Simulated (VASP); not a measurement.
# Mg2InS2 (I4/mmm) in VASP: a series of runs

Runs on Mg2InS2. Level: PBE. Tasks: single point, relaxation of cell and atoms.

All numbers are computed with VASP 6.6.1; they aren't measurements. Logs are shortened: lines on timing, memory, paths and dates and some standing lists are left out, and cuts for length are marked.

## 1. The cell of the first run

The structure is tetragonal, space group I4/mmm (No. 139). The conventional cell has a = 4.399 Å, b = 4.399 Å, c = 12.783 Å, α = 90.00°, β = 90.00°, γ = 90.00°. In (site symmetry 4/mmm) has 10 S at 3.68 to 4.43 Å and 8 Mg at 3.88 Å and 4 In at 4.40 Å within 4.8 Å. S (site symmetry 4mm) has 4 Mg at 2.52 Å within 3.3 Å. Within 3.3 Å of Mg (site symmetry -4m2) lie 4 S at 2.52 Å and 4 Mg at 3.11 Å.

## 2. Single point, PBE

The input, INCAR:

```
PREC     = Accurate       # precision mode
ENCUT    = 520            # plane-wave cutoff, eV
EDIFF    = 1E-6           # SCF threshold, eV
ISMEAR   = -1             # smearing method
SIGMA    = 0.05           # smearing width, eV
LREAL    = F              # projectors in reciprocal space
LASPH    = T              # aspherical terms in the spheres
NELM     = 60             # most SCF steps
ALGO     = Normal         # electronic algorithm
ISIF     = 2              # what is computed and relaxed
LWAVE    = F              # write WAVECAR
LCHARG   = T              # write CHGCAR
GGA      = PE             # functional
LELF     = T              # ELF
LVHAR    = T            
NBANDS   = 22             # bands
```

The input, KPOINTS:

```
regular mesh
0
Gamma
  8 8 8
```

The input, POSCAR:

```
Mg2InS2
1.0
   -2.1994364969      2.1994364969      6.3916339515
    2.1994364969     -2.1994364969      6.3916339515
    2.1994364969      2.1994364969     -6.3916339515
In S Mg
1 2 2
Direct
    0.0000000000      0.0000000000      0.0000000000
    0.6535932301      0.6535932301      0.0000000000
    0.3464067699      0.3464067699      0.0000000000
    0.2500000000      0.7500000000      0.5000000000
    0.7500000000      0.2500000000      0.5000000000
```

Potentials or basis: VASP PAW PBE potentials, release 64 (In_d, S, Mg).

Started as:

```sh
cat potpaw_PBE.64/In_d/POTCAR potpaw_PBE.64/S/POTCAR potpaw_PBE.64/Mg/POTCAR > POTCAR
mpirun -np 1 vasp_std > vasp.out
```

OUTCAR:

```text
PREC = Accurate
   ENCUT = 520
   EDIFF = 1E-6
   ISMEAR = -1
   LREAL = F
   LASPH = T
   NELM = 60
   ISIF = 2
   GGA = PE

 ion  position               nearest neighbor table
   1  0.000  0.000  0.000-
   2  0.654  0.654  0.000-   4 2.52   5 2.52   4 2.52   5 2.52
   3  0.346  0.346  0.000-   4 2.52   5 2.52   4 2.52   5 2.52
   4  0.250  0.750  0.500-   2 2.52   3 2.52   3 2.52   2 2.52   5 3.11   5 3.11   5 3.11   5 3.11

   5  0.750  0.250  0.500-   2 2.52   3 2.52   3 2.52   2 2.52   4 3.11   4 3.11   4 3.11   4 3.11

  LATTYP: Found a body centered tetragonal cell.
 ALAT       =     4.3988729938
 C/A-ratio  =     2.9060325045

  Lattice vectors:

 A1 = (  -2.1994364969,   2.1994364969,   6.3916339515)
 A2 = (   2.1994364969,  -2.1994364969,   6.3916339515)
 A3 = (   2.1994364969,   2.1994364969,  -6.3916339515)

Analysis of symmetry for initial positions (statically):
=====================================================================
 Subroutine PRICEL returns:
 Original cell was already a primitive cell.

 Routine SETGRP: Setting up the symmetry group for a
 body centered tetragonal supercell.

 Subroutine GETGRP returns: Found 16 space group operations
 (whereof 16 operations were pure point group operations)
 out of a pool of 16 trial point group operations.

The static configuration has the point symmetry D_4h.

Analysis of symmetry for dynamics (positions and initial velocities):
=====================================================================
 Subroutine PRICEL returns:
 Original cell was already a primitive cell.

 Routine SETGRP: Setting up the symmetry group for a
 body centered tetragonal supercell.

 Subroutine GETGRP returns: Found 16 space group operations
 (whereof 16 operations were pure point group operations)
 out of a pool of 16 trial point group operations.

The dynamic configuration has the point symmetry D_4h.

 Subroutine INISYM returns: Found 16 space group operations
 (whereof 16 operations are pure point group operations),
 and found     1 'primitive' translations

----------------------------------------------------------------------------------------

                                     Primitive cell

[... 92 lines left out ...]
   LSORBIT =      F    spin-orbit coupling
   LASPH  =      T    aspherical Exc in radial PAW
   ENCUT  =  520.0 eV  38.22 Ry    6.18 a.u.  13.22 13.22 13.22*2*pi/ulx,y,z
   NELM   =     60;   NELMIN=  2; NELMDL= -5     # of ELM steps
   EDIFF  = 0.1E-05   stopping-criterion for ELM
   LREAL  =      F    real-space projection
   EDIFFG = 0.1E-04   stopping-criterion for IOM
   NSW    =      0    number of steps for IOM
   IBRION =     -1    ionic relax: 0-MD 1-quasi-New 2-CG
   NFREE  =      0    steps in history (QN), initial steepest desc. (CG)
   ISIF   =      2    stress and relaxation
   ISYM   =      2    0-nonsym 1-usesym 2-fastsym
   POTIM  = 0.5000    time-step for ionic-motion
   TEBEG  =    0.0;   TEEND  =   0.0 temperature during run
   PSTRESS=    0.0 pullay stress
   NELECT =      29.0000    total number of electrons
   NUPDOWN=      -1.0000    fix difference up-down
   EMIN   =  10.00;   EMAX   =-10.00  energy-range for DOS
   EFERMI =   0.00;   METHOD = LEGACY
   ISMEAR =    -1;   SIGMA  =   0.05  broadening in eV -4-tet -1-fermi 0-gaus
   EFERMI_NEDOS =   21; number of points for ismear=-14 and -15
   IALGO  =     38    algorithm
   IMIX   =      4    mixing-type and parameters
     AMIX     =   0.40;   BMIX     =  1.00
     AMIX_MAG =   1.60;   BMIX_MAG =  1.00
  volume/ion in A,a.u.               =      24.74       166.92
  Fermi-wavevector in a.u.,A,eV,Ry     =   1.009507  1.907691 13.865751  1.019104
  Thomas-Fermi vector in A             =   2.142439
   LORBIT       =      0    0 simple, 1 ext, 2 COOP (PROOUT), +10 PAW based schemes
   GGA     = PE    functional components
   LHFCALC =     F    Hartree Fock is set to
   AEXX    =    0.0000 exact exchange contribution
   IVDW    =     0    specifies the selected vdW correction
   LEPSILON=     F    determine dielectric tensor
   LRPA    =     F    only Hartree local field effects (RPA)
 non-spin polarized calculation
  energy-cutoff  :      520.00
  volume of cell :      123.68
 maximum number of plane-waves:      3364
 NGX is ok and might be reduce to    54
   NGX = 27   NGY = 27   NGZ = 27

 number of electron      29.0000003 magnetization

 Free energy of the ion-electron system (eV)
  ---------------------------------------------------
  ext. energy  EPLUGINS =         0.00000000
  ---------------------------------------------------
  free energy    TOTEN  =       -17.46662090 eV

  energy without entropy =      -17.43973688  energy(sigma->0) =      -17.45317889

 E-fermi :   4.7565     XC(G=0):  -8.7110

 val. band max:        4.7523553150   @ k =  -0.1250   0.1250   0.0000
 cond. band min:       4.7639128002   @ k =  -0.2500   0.5000   0.2500
 fundamental gap:      0.0115574852
 Fermi energy:         4.7564544215

 k-point     1 :       0.0000    0.0000    0.0000
  band No.  band energies     occupation
      1     -10.6455      2.00000
      2     -10.6119      2.00000
      3     -10.5732      2.00000
      4     -10.5732      2.00000
      5     -10.5669      2.00000
      6      -9.6085      2.00000
[... 589 lines left out ...]
     21       9.1248      0.00000
     22       9.2815      0.00000

 [... further k-points ...]

------------------------ aborting loop because EDIFF is reached ----------------------------------------

  FORCE on cell =-STRESS in cart. coord.  units (eV):
  Direction    XX          YY          ZZ          XY          YZ          ZX
  --------------------------------------------------------------------------------------
  -------------------------------------------------------------------------------------
  Total       -0.1352803     -0.1352803     -0.0840434      0.0000000      0.0000000      0.0000000
  in kB       -1.7524692     -1.7524692     -1.0887282      0.0000000      0.0000000      0.0000000
  external PRESSURE =      -1.5312222 kB  Pullay stress =       0.0000000 kB

 VOLUME and BASIS-vectors are now :
 -----------------------------------------------------------------------------
  energy-cutoff  :      520.00
  volume of cell :      123.68
      direct lattice vectors                 reciprocal lattice vectors
    -2.199436497  2.199436497  6.391633952     0.000000000  0.227330955  0.078227258
     2.199436497 -2.199436497  6.391633952     0.227330955  0.000000000  0.078227258
     2.199436497  2.199436497 -6.391633952     0.227330955  0.227330955  0.000000000

 POSITION                                       TOTAL-FORCE (eV/Angst)
 -----------------------------------------------------------------------------------
      0.00000      0.00000      0.00000        -0.000000     -0.000000     -0.000000
      0.00000      0.00000      8.35506         0.000000      0.000000      0.013429
      0.00000      0.00000      4.42821         0.000000      0.000000     -0.013429
      2.19944      0.00000      3.19582        -0.000000     -0.000000     -0.000000
      0.00000      2.19944      3.19582        -0.000000     -0.000000      0.000000
 -----------------------------------------------------------------------------------
    total drift:                               -0.000000      0.000000      0.000000

  FREE ENERGIE OF THE ION-ELECTRON SYSTEM (eV)
  ---------------------------------------------------
  free  energy   TOTEN  =       -17.4666208991 eV

  energy  without entropy=      -17.4397368758  energy(sigma->0) =      -17.45317889
```

stdout:

```text
POSCAR found type information on POSCAR InS Mg
 POSCAR found :  3 types and       5 ions
 scaLAPACK will be used
 LDA part: xc-table for (Slater+PW92), standard interpolation
 POSCAR, INCAR and KPOINTS ok, starting setup
 FFT: planning ... GRIDC
 FFT: planning ... GRID_SOFT
 FFT: planning ... GRID
 WAVECAR not read
 entering main loop
```

It took 7.3 min on 1 thread of Intel Xeon Platinum 8259CL at 2.50GHz (Skylake/Cascade Lake), shared host; peak memory 0.5 GiB.

What came out:

- Free energy: -17.4666 eV
- Pressure: -0.2 GPa
- Largest force: 0.013 eV/Å
- Band gap on the k mesh: zero (an odd number of electrons rules out a gap without spin polarisation)

Forces in eV/Å, atoms in the order of the input:
```
In   0.000  0.000  0.000
S    0.000  0.000  0.013
S    0.000  0.000 -0.013
Mg   0.000  0.000  0.000
Mg   0.000  0.000  0.000
```

Caveat: spin-orbit coupling is left out, which moves the levels of the heavy elements.

[end of part 1 of 3]
